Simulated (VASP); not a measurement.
# BiPbBrO2 (I4mm) in VASP: single point with PBE

Aim: the single point of BiPbBrO2 with PBE.

Program: VASP 6.6.1. These are calculated values, not measurements. Logs are shortened: lines on timing, memory, paths and dates and some standing lists are left out, and cuts for length are marked.

## Step 1: Starting point

Symmetry: I4mm, No. 107, tetragonal system. The conventional cell has a = 4.013 Å, b = 4.013 Å, c = 13.368 Å, α = 90.00°, β = 90.00°, γ = 90.00°. Bi (site symmetry 4mm) is surrounded by 4 O at 2.29 Å. Pb (site symmetry 4mm) has 4 O at 2.42 Å as nearest neighbours. Br (site symmetry 4mm) is surrounded by 4 Bi at 3.47 Å and 4 Pb at 3.61 Å and 4 O at 3.70 Å. O (site symmetry 2mm) is surrounded by 2 Bi at 2.29 Å and 2 Pb at 2.42 Å.

The cell comes from a database or a generator and needn't be the stable form of this composition.

## Step 2: Single point, PBE

INCAR reads:

```
SYSTEM = BiPbBrO2
  ALGO = Fast
  EDIFF = 1E-6
  ENCUT = 520
  GGA = PE
  ISIF = 2
  ISMEAR = 0
  LASPH = .True.
  LCHARG = .False.
  LREAL = .False.
  LWAVE = .False.
  NBANDS = 32
  NELM = 100
  PREC = Accurate
  SIGMA = 0.02
```

KPOINTS reads:

```
k-points
0
Gamma
  10 10 10
  0 0 0
```

POSCAR reads:

```
BiPbBrO2
1.0
   -2.0062624867      2.0062624867      6.6837585984
    2.0062624867     -2.0062624867      6.6837585984
    2.0062624867      2.0062624867     -6.6837585984
Bi Pb Br O
1 1 1 2
Direct
    0.3400569288      0.3400569288      0.0000000000
    0.6559644311      0.6559644311      0.0000000000
    0.9894456618      0.9894456618      0.0000000000
    0.7572659892      0.2572659892      0.5000000000
    0.2572659892      0.7572659892      0.5000000000
```

Potentials or basis: VASP PAW PBE potentials, release 64 (Bi_d, Pb_d, Br, O).

The run is started by

```sh
$ cat potpaw_PBE.64/Bi_d/POTCAR potpaw_PBE.64/Pb_d/POTCAR potpaw_PBE.64/Br/POTCAR potpaw_PBE.64/O/POTCAR > POTCAR
$ mpirun -np 1 vasp_std > vasp.out
```

OUTCAR:

```text
SYSTEM = BiPbBrO2
   EDIFF = 1E-6
   ENCUT = 520
   GGA = PE
   ISIF = 2
   ISMEAR = 0
   LASPH = .True.
   LREAL = .False.
   NELM = 100
   PREC = Accurate

 ion  position               nearest neighbor table
   1  0.340  0.340  0.000-   4 2.29   5 2.29   5 2.29   4 2.29   2 3.76   2 3.76   2 3.76   2 3.76

   2  0.656  0.656  0.000-   5 2.42   4 2.42   4 2.42   5 2.42   1 3.76   1 3.76   1 3.76   1 3.76

   3  0.989  0.989  0.000-
   4  0.757  0.257  0.500-   1 2.29   1 2.29   2 2.42   2 2.42
   5  0.257  0.757  0.500-   1 2.29   1 2.29   2 2.42   2 2.42

  LATTYP: Found a body centered tetragonal cell.
 ALAT       =     4.0125249734
 C/A-ratio  =     3.3314477257

  Lattice vectors:

 A1 = (  -2.0062624867,   2.0062624867,   6.6837585984)
 A2 = (   2.0062624867,  -2.0062624867,   6.6837585984)
 A3 = (   2.0062624867,   2.0062624867,  -6.6837585984)

Analysis of symmetry for initial positions (statically):
=====================================================================
 Subroutine PRICEL returns:
 Original cell was already a primitive cell.

 Routine SETGRP: Setting up the symmetry group for a
 body centered tetragonal supercell.

 Subroutine GETGRP returns: Found  8 space group operations
 (whereof  8 operations were pure point group operations)
 out of a pool of 16 trial point group operations.

The static configuration has the point symmetry C_4v.

Analysis of symmetry for dynamics (positions and initial velocities):
=====================================================================
 Subroutine PRICEL returns:
 Original cell was already a primitive cell.

 Routine SETGRP: Setting up the symmetry group for a
 body centered tetragonal supercell.

 Subroutine GETGRP returns: Found  8 space group operations
 (whereof  8 operations were pure point group operations)
 out of a pool of 16 trial point group operations.

The dynamic configuration has the point symmetry C_4v.

 Subroutine INISYM returns: Found  8 space group operations
 (whereof  8 operations are pure point group operations),
 and found     1 'primitive' translations

----------------------------------------------------------------------------------------

                                     Primitive cell

  volume of cell :     107.6109

  direct lattice vectors                    reciprocal lattice vectors
    -2.006262487  2.006262487  6.683758598     0.000000000  0.249219633  0.074808207
     2.006262487 -2.006262487  6.683758598     0.249219633  0.000000000  0.074808207
     2.006262487  2.006262487 -6.683758598     0.249219633  0.249219633  0.000000000

  length of vectors
     7.261047261  7.261047261  7.261047261     0.260205098  0.260205098  0.352449785

  position of ions in fractional coordinates (direct lattice)
     0.340056929  0.340056929  0.000000000
     0.655964431  0.655964431  0.000000000
     0.989445662  0.989445662  0.000000000
     0.757265989  0.257265989  0.500000000
     0.257265989  0.757265989  0.500000000

  ion indices of the primitive-cell ions
   primitive index   ion index
                 1           1
                 2           2
                 3           3
                 4           4
                 5           5

----------------------------------------------------------------------------------------

 KPOINTS: k-points

Automatic generation of k-mesh.
 Grid dimensions read from file:
 generate k-points for:   10   10   10

 Generating k-lattice:

  Cartesian coordinates                     Fractional coordinates (reciprocal lattice)
     0.000000000  0.024921963  0.007480821     0.100000000  0.000000000  0.000000000
     0.024921963  0.000000000  0.007480821     0.000000000  0.100000000  0.000000000
     0.024921963  0.024921963  0.000000000     0.000000000  0.000000000  0.100000000

  Length of vectors
     0.026020510  0.026020510  0.035244978

  Shift w.r.t. Gamma in fractional coordinates (k-lattice)
     0.000000000  0.000000000  0.000000000

 Subroutine IBZKPT returns following result:
 ===========================================

 Found    102 irreducible k-points:

 Following reciprocal coordinates:
            Coordinates               Weight
  0.000000  0.000000  0.000000      1.000000
  0.100000  0.000000 -0.000000      8.000000
  0.200000  0.000000 -0.000000      8.000000
  0.300000  0.000000 -0.000000      8.000000
  0.400000 -0.000000  0.000000      8.000000
  0.500000 -0.000000  0.000000      4.000000
[... 16 lines left out ...]
  0.300000  0.300000 -0.000000      8.000000
  0.400000  0.300000  0.000000     16.000000
 [... further k-points ...]
   k-points           NKPTS =    102   k-points in BZ     NKDIM =    102   number of bands    NBANDS=     32
   number of dos      NEDOS =    301   number of ions     NIONS =      5
   total plane-waves  NPLWV = 157464
   dimension x,y,z NGX =    54 NGY =   54 NGZ =   54
   dimension x,y,z NGXF=   108 NGYF=  108 NGZF=  108
   ions per type =               1   1   1   2
   NGX,Y,Z   is equivalent  to a cutoff of  12.36, 12.36, 12.36 a.u.
   NGXF,Y,Z  is equivalent  to a cutoff of  24.73, 24.73, 24.73 a.u.
 SYSTEM =  BiPbBrO2
   PREC   = accura    normal or accurate (medium, high low for compatibility)
   ISTART =      0    job   : 0-new  1-cont  2-samecut
   ICHARG =      2    charge: 1-file 2-atom 10-const
   ISPIN  =      1    spin polarized calculation?
   LNONCOLLINEAR =      F non collinear calculations
   LSORBIT =      F    spin-orbit coupling
   LASPH  =      T    aspherical Exc in radial PAW
   ENCUT  =  520.0 eV  38.22 Ry    6.18 a.u.  13.50 13.50 13.50*2*pi/ulx,y,z
   NELM   =    100;   NELMIN=  2; NELMDL= -5     # of ELM steps
   EDIFF  = 0.1E-05   stopping-criterion for ELM
   LREAL  =      F    real-space projection
   EDIFFG = 0.1E-04   stopping-criterion for IOM
   NSW    =      0    number of steps for IOM
   IBRION =     -1    ionic relax: 0-MD 1-quasi-New 2-CG
   NFREE  =      0    steps in history (QN), initial steepest desc. (CG)
   ISIF   =      2    stress and relaxation
   ISYM   =      2    0-nonsym 1-usesym 2-fastsym
   POTIM  = 0.5000    time-step for ionic-motion
   TEBEG  =    0.0;   TEEND  =   0.0 temperature during run
   PSTRESS=    0.0 pullay stress
   NELECT =      48.0000    total number of electrons
   NUPDOWN=      -1.0000    fix difference up-down
   EMIN   =  10.00;   EMAX   =-10.00  energy-range for DOS
   EFERMI =   0.00;   METHOD = LEGACY
   ISMEAR =     0;   SIGMA  =   0.02  broadening in eV -4-tet -1-fermi 0-gaus
   EFERMI_NEDOS =   21; number of points for ismear=-14 and -15
   IALGO  =     68    algorithm
   IMIX   =      4    mixing-type and parameters
     AMIX     =   0.40;   BMIX     =  1.00
     AMIX_MAG =   1.60;   BMIX_MAG =  1.00
  volume/ion in A,a.u.               =      21.52       145.24
  Fermi-wavevector in a.u.,A,eV,Ry     =   1.250844  2.363752 21.287822  1.564611
  Thomas-Fermi vector in A             =   2.384819
   LORBIT       =      0    0 simple, 1 ext, 2 COOP (PROOUT), +10 PAW based schemes
   GGA     = PE    functional components
   LHFCALC =     F    Hartree Fock is set to
   AEXX    =    0.0000 exact exchange contribution
   IVDW    =     0    specifies the selected vdW correction
   LEPSILON=     F    determine dielectric tensor
   LRPA    =     F    only Hartree local field effects (RPA)
 non-spin polarized calculation
 RMM-DIIS sequential band-by-band and
 Gauss-broadening in eV      SIGMA  =   0.02
  energy-cutoff  :      520.00
  volume of cell :      107.61
 maximum number of plane-waves:      2925
 NGX is ok and might be reduce to    54
   NGX = 27   NGY = 27   NGZ = 27

 number of electron      48.0000007 magnetization

 Free energy of the ion-electron system (eV)
  ---------------------------------------------------
  ext. energy  EPLUGINS =         0.00000000
  ---------------------------------------------------
  free energy    TOTEN  =       -25.01810767 eV

  energy without entropy =      -25.01810767  energy(sigma->0) =      -25.01810767

 E-fermi :   3.9894     XC(G=0):  -9.6876

 val. band max:        3.8752992702   @ k =  -0.3000   0.3000   0.3000
 cond. band min:       5.7000800976   @ k =   0.0000   0.0000   0.0000
 fundamental gap:      1.8247808274
 Fermi energy:         3.9894041907

 k-point     1 :       0.0000    0.0000    0.0000
  band No.  band energies     occupation
      1     -18.3531      2.00000
      2     -18.2689      2.00000
      3     -18.2453      2.00000
      4     -18.2453      2.00000
      5     -18.1693      2.00000
      6     -14.0885      2.00000
[... 24 lines left out ...]
     31      11.3322      0.00000
     32      12.4726      0.00000

 k-point     2 :       0.1000    0.0000   -0.0000
  band No.  band energies     occupation
      1     -18.3491      2.00000
      2     -18.2696      2.00000
      3     -18.2470      2.00000
      4     -18.2451      2.00000
      5     -18.1704      2.00000
      6     -14.0437      2.00000
[... 24 lines left out ...]
     31      11.5532      0.00000
     32      12.8117      0.00000

 k-point     3 :       0.2000    0.0000   -0.0000
  band No.  band energies     occupation
      1     -18.3396      2.00000
      2     -18.2753      2.00000
      3     -18.2464      2.00000
      4     -18.2447      2.00000
      5     -18.1732      2.00000
      6     -13.9156      2.00000
[... 24 lines left out ...]
     31      12.0033      0.00000
     32      13.3221      0.00000

 k-point     4 :       0.3000    0.0000   -0.0000
  band No.  band energies     occupation
      1     -18.3309      2.00000
      2     -18.2861      2.00000
      3     -18.2442      2.00000
      4     -18.2388      2.00000
      5     -18.1767      2.00000
      6     -13.7232      2.00000
[... 654 lines left out ...]
     31      13.0932      0.00000
     32      13.4216      0.00000

 k-point    23 :       0.3000    0.3000   -0.0000
  band No.  band energies     occupation
      1     -18.3216      2.00000
      2     -18.3023      2.00000
      3     -18.2443      2.00000
      4     -18.2126      2.00000
      5     -18.1850      2.00000
      6     -13.4471      2.00000
[... 24 lines left out ...]
     31      12.5732      0.00000
     32      13.7825      0.00000

 k-point    24 :       0.4000    0.3000    0.0000
  band No.  band energies     occupation
      1     -18.3229      2.00000
      2     -18.3088      2.00000
      3     -18.2421      2.00000
      4     -18.1994      2.00000
      5     -18.1882      2.00000
      6     -13.2893      2.00000
[... 24 lines left out ...]
     31      12.3397      0.00000
     32      13.7426      0.00000

 [... further k-points ...]

------------------------ aborting loop because EDIFF is reached ----------------------------------------

  FORCE on cell =-STRESS in cart. coord.  units (eV):
  Direction    XX          YY          ZZ          XY          YZ          ZX
  --------------------------------------------------------------------------------------
  -------------------------------------------------------------------------------------
  Total        0.0451835      0.0451835      0.0281033      0.0000000     -0.0000000      0.0000000
  in kB        0.6727199      0.6727199      0.4184198      0.0000000     -0.0000000      0.0000000
  external PRESSURE =       0.5879532 kB  Pullay stress =       0.0000000 kB

 VOLUME and BASIS-vectors are now :
 -----------------------------------------------------------------------------
  energy-cutoff  :      520.00
  volume of cell :      107.61
      direct lattice vectors                 reciprocal lattice vectors
    -2.006262487  2.006262487  6.683758598     0.000000000  0.249219633  0.074808207
     2.006262487 -2.006262487  6.683758598     0.249219633  0.000000000  0.074808207
     2.006262487  2.006262487 -6.683758598     0.249219633  0.249219633  0.000000000

 POSITION                                       TOTAL-FORCE (eV/Angst)
 -----------------------------------------------------------------------------------
      0.00000      0.00000      4.54572        -0.000000     -0.000000      0.051153
      0.00000      0.00000      8.76862        -0.000000     -0.000000     -0.023913
      0.00000      0.00000     13.22643         0.000000      0.000000     -0.000181
      0.00000      2.00626      3.43901        -0.000000     -0.000000     -0.013529
      2.00626      0.00000      3.43901         0.000000      0.000000     -0.013529
 -----------------------------------------------------------------------------------
    total drift:                               -0.000000     -0.000000     -0.000440

  FREE ENERGIE OF THE ION-ELECTRON SYSTEM (eV)
  ---------------------------------------------------
  free  energy   TOTEN  =       -25.0181076670 eV

  energy  without entropy=      -25.0181076670  energy(sigma->0) =      -25.01810767
```

Wall time 12 min (1 thread of AMD EPYC 9R45 (Zen 5), shared host); peak memory 0.62 GiB.

Results:

| Item | Value |
| --- | --- |
| Free energy | -25.0181 eV |
| Pressure | 0.1 GPa |
| Largest force | 0.051 eV/Å |
| Band gap on the k mesh | 1.82 eV, indirect (least direct gap 2.05 eV) |

Forces on the atoms (eV/Å):
```
Bi   0.000  0.000  0.051
Pb   0.000  0.000 -0.024
Br   0.000  0.000  0.000
O    0.000  0.000 -0.014
O    0.000  0.000 -0.014
```

Caveat: spin-orbit coupling is left out, which as a rule narrows the gap of such compounds by several tenths of an eV. A k mesh can miss the band edges.
